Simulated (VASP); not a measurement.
Cd2TeS, 4 atoms in the cell. It takes space group P3m1 (No. 156, trigonal). The conventional cell has a = 4.442 Å, b = 4.442 Å, c = 7.270 Å, α = 90.00°, β = 90.00°, γ = 120.00°. Te (site symmetry 3m) is surrounded by 4 Cd at 2.81 to 2.87 Å. Cd (site symmetry 3m) is surrounded by 3 S at 2.66 Å and 1 Te at 2.87 Å. Cd (site symmetry 3m) has 1 S at 2.57 Å and 3 Te at 2.81 Å as nearest neighbours. Around S (site symmetry 3m) lie 4 Cd at 2.57 to 2.66 Å. The cell comes from a database or a generator and needn't be the stable form of this composition.

- Program: VASP 6.6.1
- Task: single point
- Functional: PBEsol
- Potentials or basis: VASP PAW PBE potentials, release 64 (Te, Cd, S)
- Cutoff: 520 eV
- k mesh: 7 × 7 × 4
- Occupations: fermi-dirac, width 0.05 eV
- Spin: no spin polarisation
- Ladder: free
- Further INCAR settings: ALGO = Normal; EDIFF = 1e-07; NBANDS = 26

Potentials or basis: VASP PAW PBE potentials, release 64 (Te, Cd, S).

The run is started by

```sh
$ cat potpaw_PBE.64/Te/POTCAR potpaw_PBE.64/Cd/POTCAR potpaw_PBE.64/S/POTCAR > POTCAR
$ mpirun -np 1 vasp_std > vasp.out
```

Hardware: 1 thread of Intel(R) Xeon(R) 6975P-C (Granite Rapids) (shared host).

Question: Estimate the wall time of this run.

Answer: It took 70 s on 1 thread of Intel(R) Xeon(R) 6975P-C (Granite Rapids), with other jobs on the host, peak memory 0.3 GiB. Counts: scf iterations 16, k points 28.
